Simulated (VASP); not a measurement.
# FeRu (P-6m2) in VASP: notebook

The runs below take FeRu through single point, with PBEsol.

All numbers are computed with VASP 6.6.1; they aren't measurements. Logs are shortened: lines on timing, memory, paths and dates and some standing lists are left out, and cuts for length are marked.

### 1 The cell of the first run

Symmetry: P-6m2, No. 187, hexagonal system. Conventional cell: a = 2.564 Å, b = 2.564 Å, c = 4.192 Å, α = 90.00°, β = 90.00°, γ = 120.00°. Fe (site symmetry -6m2) has 6 Fe at 2.56 Å and 6 Ru at 2.57 Å as nearest neighbours. Ru (site symmetry -6m2) has 6 Ru at 2.56 Å and 6 Fe at 2.57 Å as nearest neighbours.

The cell comes from a database or a generator and needn't be the stable form of this composition.

### 2 Single point, PBEsol (strain -0.030 along x and y, +0.030 along z, atoms carried along)

INCAR

```
PREC = Accurate
ENCUT = 520
EDIFF = 1E-6
ISMEAR = 0
SIGMA = 0.15
LREAL = F
LASPH = T
NELM = 60
ALGO = Fast
ISIF = 2
LWAVE = F
LCHARG = F
GGA = PS
NBANDS = 18
```

KPOINTS

```
Automatic mesh
0
Gamma
  21 21 12
```

POSCAR

```
FeRu
1.0
    2.5635173779      0.0000000000      0.0000000000
   -1.2817586889      2.2200711723      0.0000000000
    0.0000000000      0.0000000000      4.1923338100
Fe Ru
1 1
Direct
    0.0000000000      0.0000000000      0.5000000000
    0.6666666667      0.3333333333      0.0000000000
```

Potentials or basis: VASP PAW PBE potentials, release 64 (Fe, Ru_pv).

On the command line:

```console
$ cat potpaw_PBE.64/Fe/POTCAR potpaw_PBE.64/Ru_pv/POTCAR > POTCAR
$ mpirun -np 1 vasp_std > vasp.out
```

OUTCAR:

```text
PREC = Accurate
   ENCUT = 520
   EDIFF = 1E-6
   ISMEAR = 0
   LREAL = F
   LASPH = T
   NELM = 60
   ISIF = 2
   GGA = PS

 ion  position               nearest neighbor table
   1  0.000  0.000  0.500-   2 2.57   2 2.57   2 2.57   2 2.57   2 2.57   2 2.57
   2  0.667  0.333  0.000-   1 2.57   1 2.57   1 2.57   1 2.57   1 2.57   1 2.57

  LATTYP: Found a hexagonal cell.
 ALAT       =     2.5635173779
 C/A-ratio  =     1.6353834174

  Lattice vectors:

 A1 = (   2.5635173779,   0.0000000000,   0.0000000000)
 A2 = (  -1.2817586889,   2.2200711723,   0.0000000000)
 A3 = (   0.0000000000,   0.0000000000,   4.1923338100)

Analysis of symmetry for initial positions (statically):
=====================================================================
 Subroutine PRICEL returns:
 Original cell was already a primitive cell.

 Routine SETGRP: Setting up the symmetry group for a
 hexagonal supercell.

 Subroutine GETGRP returns: Found 12 space group operations
 (whereof 12 operations were pure point group operations)
 out of a pool of 24 trial point group operations.

The static configuration has the point symmetry D_3h.

Analysis of symmetry for dynamics (positions and initial velocities):
=====================================================================
 Subroutine PRICEL returns:
 Original cell was already a primitive cell.

 Routine SETGRP: Setting up the symmetry group for a
 hexagonal supercell.

 Subroutine GETGRP returns: Found 12 space group operations
 (whereof 12 operations were pure point group operations)
 out of a pool of 24 trial point group operations.

The dynamic configuration has the point symmetry D_3h.

 Subroutine INISYM returns: Found 12 space group operations
 (whereof 12 operations are pure point group operations),
 and found     1 'primitive' translations

----------------------------------------------------------------------------------------

                                     Primitive cell

  volume of cell :      23.8594

  direct lattice vectors                    reciprocal lattice vectors
     2.563517378  0.000000000  0.000000000     0.390089027  0.225218005  0.000000000
    -1.281758689  2.220071172  0.000000000     0.000000000  0.450436010  0.000000000
     0.000000000  0.000000000  4.192333810     0.000000000  0.000000000  0.238530624

[... 75 lines left out ...]
   ISTART =      0    job   : 0-new  1-cont  2-samecut
   ICHARG =      2    charge: 1-file 2-atom 10-const
   ISPIN  =      1    spin polarized calculation?
   LNONCOLLINEAR =      F non collinear calculations
   LSORBIT =      F    spin-orbit coupling
   LASPH  =      T    aspherical Exc in radial PAW
   ENCUT  =  520.0 eV  38.22 Ry    6.18 a.u.   4.77  4.77  7.79*2*pi/ulx,y,z
   NELM   =     60;   NELMIN=  2; NELMDL= -5     # of ELM steps
   EDIFF  = 0.1E-05   stopping-criterion for ELM
   LREAL  =      F    real-space projection
   EDIFFG = 0.1E-04   stopping-criterion for IOM
   NSW    =      0    number of steps for IOM
   IBRION =     -1    ionic relax: 0-MD 1-quasi-New 2-CG
   NFREE  =      0    steps in history (QN), initial steepest desc. (CG)
   ISIF   =      2    stress and relaxation
   ISYM   =      2    0-nonsym 1-usesym 2-fastsym
   POTIM  = 0.5000    time-step for ionic-motion
   TEBEG  =    0.0;   TEEND  =   0.0 temperature during run
   PSTRESS=    0.0 pullay stress
   NELECT =      22.0000    total number of electrons
   NUPDOWN=      -1.0000    fix difference up-down
   EMIN   =  10.00;   EMAX   =-10.00  energy-range for DOS
   EFERMI =   0.00;   METHOD = LEGACY
   ISMEAR =     0;   SIGMA  =   0.15  broadening in eV -4-tet -1-fermi 0-gaus
   EFERMI_NEDOS =   21; number of points for ismear=-14 and -15
   IALGO  =     68    algorithm
   IMIX   =      4    mixing-type and parameters
     AMIX     =   0.40;   BMIX     =  1.00
     AMIX_MAG =   1.60;   BMIX_MAG =  1.00
  volume/ion in A,a.u.               =      11.93        80.51
  Fermi-wavevector in a.u.,A,eV,Ry     =   1.593417  3.011121 34.544880  2.538977
  Thomas-Fermi vector in A             =   2.691650
   LORBIT       =      0    0 simple, 1 ext, 2 COOP (PROOUT), +10 PAW based schemes
   GGA     = PS    functional components
   LHFCALC =     F    Hartree Fock is set to
   AEXX    =    0.0000 exact exchange contribution
   IVDW    =     0    specifies the selected vdW correction
   LEPSILON=     F    determine dielectric tensor
   LRPA    =     F    only Hartree local field effects (RPA)
 non-spin polarized calculation
 RMM-DIIS sequential band-by-band and
 Gauss-broadening in eV      SIGMA  =   0.15
  energy-cutoff  :      520.00
  volume of cell :       23.86
 maximum number of plane-waves:       664
 NGX is ok and might be reduce to    20
   NGX =  9   NGY =  9   NGZ = 15

 number of electron      22.0000004 magnetization

 Free energy of the ion-electron system (eV)
  ---------------------------------------------------
  ext. energy  EPLUGINS =         0.00000000
  ---------------------------------------------------
  free energy    TOTEN  =       -18.86669701 eV

  energy without entropy =      -18.83973708  energy(sigma->0) =      -18.85321705

 E-fermi :  10.1235     XC(G=0): -14.1010

 val. band max:       10.1211360974   @ k =   0.2381   0.0952   0.0000
 cond. band min:      10.1261742757   @ k =   0.3810   0.0952   0.4167
 fundamental gap:      0.0050381782
 Fermi energy:        10.1235052448

 k-point     1 :       0.0000    0.0000    0.0000
  band No.  band energies     occupation
      1     -32.9724      2.00000
      2     -32.3464      2.00000
      3     -32.3464      2.00000
      4       1.6749      2.00000
      5       4.1507      2.00000
      6       7.5775      2.00000
[... 481 lines left out ...]
      5       5.3381      2.00000
      6       6.4783      2.00000
[... 10 lines left out ...]
     17      20.9386      0.00000
     18      24.4229      0.00000

 [... further k-points ...]
[... 5 lines left out ...]
  --------------------------------------------------------------------------------------
  -------------------------------------------------------------------------------------
  Total        0.6962777      0.6962777     -3.1073447      0.0000000     -0.0000000      0.0000000
  in kB       46.7556429     46.7556429   -208.6608588      0.0000000     -0.0000000      0.0000000
  external PRESSURE =     -38.3831910 kB  Pullay stress =       0.0000000 kB

 VOLUME and BASIS-vectors are now :
 -----------------------------------------------------------------------------
  energy-cutoff  :      520.00
  volume of cell :       23.86
      direct lattice vectors                 reciprocal lattice vectors
     2.563517378  0.000000000  0.000000000     0.390089027  0.225218005  0.000000000
    -1.281758689  2.220071172  0.000000000     0.000000000  0.450436010  0.000000000
     0.000000000  0.000000000  4.192333810     0.000000000  0.000000000  0.238530624

 POSITION                                       TOTAL-FORCE (eV/Angst)
 -----------------------------------------------------------------------------------
      0.00000      0.00000      2.09617         0.000000      0.000000      0.000000
      1.28176      0.74002      0.00000        -0.000000      0.000000      0.000000
 -----------------------------------------------------------------------------------
    total drift:                               -0.000000      0.000000      0.000000

  FREE ENERGIE OF THE ION-ELECTRON SYSTEM (eV)
  ---------------------------------------------------
  free  energy   TOTEN  =       -18.8666970141 eV

  energy  without entropy=      -18.8397370774  energy(sigma->0) =      -18.85321705
```

Wall time 98 s (1 thread of Intel Xeon Platinum 8375C at 2.90GHz (Ice Lake), shared host); peak memory 0.26 GiB.

Results:

```
Free energy            : -18.8667 eV
Pressure               : -3.8 GPa
Band gap on the k mesh : none (metal or under the smearing width)
```

Stress tensor (GPa, compression positive):
```
  4.68   0.00   0.00
  0.00   4.68   0.00
  0.00   0.00 -20.87
```

Caveat: the PAW data sets were made with another functional, which shifts forces and pressure a little. Spin polarisation is off, so any magnetic state and its effect on volume and gap are missing.

### 3 Single point, PBEsol (strain +0.000 along x and y, -0.030 along z, atoms carried along)

INCAR

```
SYSTEM = FeRu
  ALGO = Fast
  EDIFF = 1E-6
  ENCUT = 520
  GGA = PS
  ISIF = 2
  ISMEAR = 0
  LASPH = .TRUE.
  LCHARG = .FALSE.
  LREAL = .FALSE.
  LWAVE = .FALSE.
  NBANDS = 18
  NELM = 60
  PREC = Accurate
  SIGMA = 0.15
```

KPOINTS

```
k-points
0
G
  21 21 12
  0 0 0
```

POSCAR

```
FeRu
1.0
    2.6428014205      0.0000000000      0.0000000000
   -1.3214007102      2.2887331673      0.0000000000
    0.0000000000      0.0000000000      3.9481201900
Fe Ru
1 1
Direct
    0.0000000000      0.0000000000      0.5000000000
    0.6666666667      0.3333333333      0.0000000000
```

Potentials or basis: VASP PAW PBE potentials, release 64 (Fe, Ru_pv).

On the command line:

```console
$ cat potpaw_PBE.64/Fe/POTCAR potpaw_PBE.64/Ru_pv/POTCAR > POTCAR
$ mpirun -np 1 vasp_std > vasp.out
```

It took 1.7 min on 1 thread of Intel Xeon Platinum 8375C at 2.90GHz (Ice Lake), shared host; peak memory 0.26 GiB.

The run converged. Its results:

```yaml
Free_energy: -18.9175 eV
Pressure: -4.4 GPa
Band_gap_on_the_k_mesh: none (metal or under the smearing width)
```

Stress tensor (GPa, compression positive):
```
-8.90  0.00  0.00
 0.00 -8.90  0.00
 0.00  0.00  4.65
```

Levels at points of the mesh, in eV from the Fermi level:
```
           k point  band 9  band 10  band 11  band 12  band 13  band 14
(0.00, 0.00, 0.00)   -1.35    -1.35    -1.20    -1.20     1.04     1.04
(0.00, 0.00, 0.50)   -1.98    -1.98    -1.73     0.20     0.20     0.85
```

Caveat: the PAW data sets were made with another functional, which shifts forces and pressure a little. Spin polarisation is off, so any magnetic state and its effect on volume and gap are missing.

### 4 Single point, PBEsol (strain +0.000 along x and y, +0.030 along z, atoms carried along)

INCAR

```
SYSTEM = FeRu
PREC     = Accurate       ! precision mode
ENCUT    = 520            ! plane-wave cutoff, eV
EDIFF    = 1E-6           ! SCF threshold, eV
ISMEAR   = 0              ! smearing method
SIGMA    = 0.15           ! smearing width, eV
LREAL    = .FALSE.        ! projectors in reciprocal space
LASPH    = .TRUE.         ! aspherical terms in the spheres
NELM     = 60             ! most SCF steps
ALGO     = Fast           ! electronic algorithm
ISIF     = 2              ! what is computed and relaxed
LWAVE    = .FALSE.        ! write WAVECAR
LCHARG   = .FALSE.        ! write CHGCAR
GGA      = PS             ! functional
NBANDS   = 18             ! bands
```

KPOINTS

```
Automatic mesh
0
G
  21 21 12
  0 0 0
```

POSCAR: that of step 3 with these lines changed.

```diff
@@ -4,3 +4,3 @@
    -1.3214007102      2.2887331673      0.0000000000
-    0.0000000000      0.0000000000      3.9481201900
+    0.0000000000      0.0000000000      4.1923338100
 Fe Ru
```

On the command line:

```console
$ cat potpaw_PBE.64/Fe/POTCAR potpaw_PBE.64/Ru_pv/POTCAR > POTCAR
$ mpirun -np 1 vasp_std > vasp.out
```

Run time: 1.9 min. Hardware: 1 thread of Intel Xeon Platinum 8375C at 2.90GHz (Ice Lake), shared host; peak memory 0.27 GiB.

The run converged. Its results:

```
Free energy            : -18.8019 eV
Pressure               : -20.5 GPa
Band gap on the k mesh : none (metal or under the smearing width)
```

Stress tensor (GPa, compression positive):
```
-17.07   0.00   0.00
  0.00 -17.07   0.00
  0.00   0.00 -27.42
```

Levels at points of the mesh, in eV from the Fermi level:
```csv
k point,band 8,band 9,band 10,band 11,band 12,band 13,band 14,band 15
"(0.00, 0.00, 0.00)",-1.61,-1.09,-1.09,-0.91,-0.91,0.84,0.96,0.96
"(0.00, 0.00, 0.50)",-2.53,-1.72,-1.57,-1.57,0.13,0.13,0.74,0.74
```

Caveat: so large a pressure means that the cell lies far from this level's equilibrium, or that cutoff or potentials fall short; the potentials were made for another functional, which shifts forces and pressure. Spin polarisation is off, so any magnetic state and its effect on volume and gap are missing.

### 5 Single point, PBEsol (strain +0.030 along x and y, -0.030 along z, atoms carried along)

INCAR

```
SYSTEM = FeRu
ALGO = Fast
EDIFF = 1E-7
ENCUT = 520
GGA = PS
ISIF = 2
ISMEAR = 0
LASPH = .True.
LCHARG = .False.
LREAL = .False.
LWAVE = .False.
NBANDS = 18
NELM = 80
PREC = Accurate
SIGMA = 0.15
```

KPOINTS

```
k-points
0
Gamma
  21 21 12
  0 0 0
```

POSCAR

```
FeRu
1.0
    2.7220854631      0.0000000000      0.0000000000
   -1.3610427315      2.3573951623      0.0000000000
    0.0000000000      0.0000000000      3.9481201900
Fe Ru
1 1
Direct
    0.0000000000      0.0000000000      0.5000000000
    0.6666666667      0.3333333333      0.0000000000
```

Potentials or basis: VASP PAW PBE potentials, release 64 (Fe, Ru_pv).

On the command line:

```console
$ cat potpaw_PBE.64/Fe/POTCAR potpaw_PBE.64/Ru_pv/POTCAR > POTCAR
$ mpirun -np 1 vasp_std > vasp.out
```

OUTCAR:

```text
SYSTEM = FeRu
   EDIFF = 1E-7
   ENCUT = 520
   GGA = PS
   ISIF = 2
   ISMEAR = 0
   LASPH = .True.
   LREAL = .False.
   NELM = 80
   PREC = Accurate

 ion  position               nearest neighbor table
   1  0.000  0.000  0.500-   2 2.52   2 2.52   2 2.52   2 2.52   2 2.52   2 2.52
   2  0.667  0.333  0.000-   1 2.52   1 2.52   1 2.52   1 2.52   1 2.52   1 2.52

  LATTYP: Found a hexagonal cell.
 ALAT       =     2.7220854631
 C/A-ratio  =     1.4504027311

  Lattice vectors:

 A1 = (   2.7220854631,   0.0000000000,   0.0000000000)
 A2 = (  -1.3610427315,   2.3573951623,   0.0000000000)
 A3 = (   0.0000000000,   0.0000000000,   3.9481201900)

Analysis of symmetry for initial positions (statically):
=====================================================================
 Subroutine PRICEL returns:
 Original cell was already a primitive cell.

 Routine SETGRP: Setting up the symmetry group for a
 hexagonal supercell.

 Subroutine GETGRP returns: Found 12 space group operations
 (whereof 12 operations were pure point group operations)
 out of a pool of 24 trial point group operations.

The static configuration has the point symmetry D_3h.

Analysis of symmetry for dynamics (positions and initial velocities):
[... 155 lines left out ...]
  ext. energy  EPLUGINS =         0.00000000
  ---------------------------------------------------
  free energy    TOTEN  =       -18.75520634 eV

  energy without entropy =      -18.72879568  energy(sigma->0) =      -18.74200101

 E-fermi :   9.2382     XC(G=0): -13.7356

 val. band max:        9.2378868767   @ k =   0.1905   0.0476   0.2500
 cond. band min:       9.2383615350   @ k =   0.2857   0.0000   0.0000
 fundamental gap:      0.0004746582
 Fermi energy:         9.2382140188

 k-point     1 :       0.0000    0.0000    0.0000
  band No.  band energies     occupation
      1     -33.7044      2.00000
      2     -33.3055      2.00000
      3     -33.3055      2.00000
      4       1.1460      2.00000
      5       3.7824      2.00000
      6       6.9344      2.00000
[... 481 lines left out ...]
      5       4.6862      2.00000
      6       5.8142      2.00000
[... 10 lines left out ...]
     17      21.8954      0.00000
     18      23.5922      0.00000

 [... further k-points ...]
[... 5 lines left out ...]
  --------------------------------------------------------------------------------------
  -------------------------------------------------------------------------------------
  Total       -4.0752917     -4.0752917     -0.9022042     -0.0000000     -0.0000000      0.0000000
  in kB     -257.7180096   -257.7180096    -57.0546314     -0.0000000     -0.0000000      0.0000000
  external PRESSURE =    -190.8302169 kB  Pullay stress =       0.0000000 kB

 VOLUME and BASIS-vectors are now :
 -----------------------------------------------------------------------------
  energy-cutoff  :      520.00
  volume of cell :       25.34
      direct lattice vectors                 reciprocal lattice vectors
     2.722085463  0.000000000  0.000000000     0.367365394  0.212098509  0.000000000
    -1.361042731  2.357395162  0.000000000     0.000000000  0.424197019  0.000000000
     0.000000000  0.000000000  3.948120190     0.000000000  0.000000000  0.253285096

 POSITION                                       TOTAL-FORCE (eV/Angst)
 -----------------------------------------------------------------------------------
      0.00000      0.00000      1.97406        -0.000000      0.000000      0.000000
      1.36104      0.78580      0.00000         0.000000     -0.000000      0.000000
 -----------------------------------------------------------------------------------
    total drift:                               -0.000000      0.000000      0.000000

  FREE ENERGIE OF THE ION-ELECTRON SYSTEM (eV)
  ---------------------------------------------------
  free  energy   TOTEN  =       -18.7552063395 eV

  energy  without entropy=      -18.7287956829  energy(sigma->0) =      -18.74200101
```

stdout:

```text
POSCAR found type information on POSCAR FeRu
 POSCAR found :  2 types and       2 ions
 scaLAPACK will be used
 -----------------------------------------------------------------------------
|                                                                             |
|                                                                             |
|     You enforced a specific xc type in the INCAR file but a different       |
|     I HOPE YOU KNOW WHAT YOU ARE DOING!                                     |
|                                                                             |
 -----------------------------------------------------------------------------

 LDA part: xc-table for (Slater+PW92), standard interpolation
 POSCAR, INCAR and KPOINTS ok, starting setup
 FFT: planning ... GRIDC
 FFT: planning ... GRID_SOFT
 FFT: planning ... GRID
 WAVECAR not read
 entering main loop
```

Run time: 1.9 min. Hardware: 1 thread of Intel Xeon Platinum 8375C at 2.90GHz (Ice Lake), shared host; peak memory 0.27 GiB.

What came out:

```yaml
Free_energy: -18.7552 eV
Pressure: -19.1 GPa
Band_gap_on_the_k_mesh: none (metal or under the smearing width)
```

Levels at points of the mesh, in eV from the Fermi level:
```tsv
k point	band 9	band 10	band 11	band 12	band 13	band 14
(0.00, 0.00, 0.00)	-1.40	-1.09	-1.09	-1.09	0.95	0.95
(0.00, 0.00, 0.50)	-1.94	-1.94	-1.52	0.23	0.23	0.79
```

Caveat: so large a pressure means that the cell lies far from this level's equilibrium, or that cutoff or potentials fall short; the potentials were made for another functional, which shifts forces and pressure. Spin polarisation is off, so any magnetic state and its effect on volume and gap are missing.

### 6 Summary

```csv
cell,further INCAR settings,gap on the mesh (eV),pressure (GPa)
"strain -0.030 along x and y, +0.030 along z, atoms carried along",ALGO = Fast; EDIFF = 1e-06; NBANDS = 18,none,-3.8
"strain +0.000 along x and y, -0.030 along z, atoms carried along",ALGO = Fast; EDIFF = 1e-06; NBANDS = 18,none,-4.4
"strain +0.000 along x and y, +0.030 along z, atoms carried along",ALGO = Fast; EDIFF = 1e-06; NBANDS = 18,none,-20.5
"strain +0.030 along x and y, -0.030 along z, atoms carried along",ALGO = Fast; EDIFF = 1e-07; NBANDS = 18,none,-19.1
```

Alike in all rows: task single point; level PBEsol; potentials or basis VASP PAW PBE potentials, release 64 (Fe, Ru_pv); no spin polarisation; k mesh 21 × 21 × 12; cutoff (eV) 520; smearing gaussian 0.15 eV.

Caveats: the PAW data sets were made with another functional, which shifts forces and pressure a little (some runs); so large a pressure means that the cell lies far from this level's equilibrium, or that cutoff or potentials fall short (some runs); the potentials were made for another functional, which shifts forces and pressure (some runs).

Absolute energies hang on the potentials; compare differences alone.
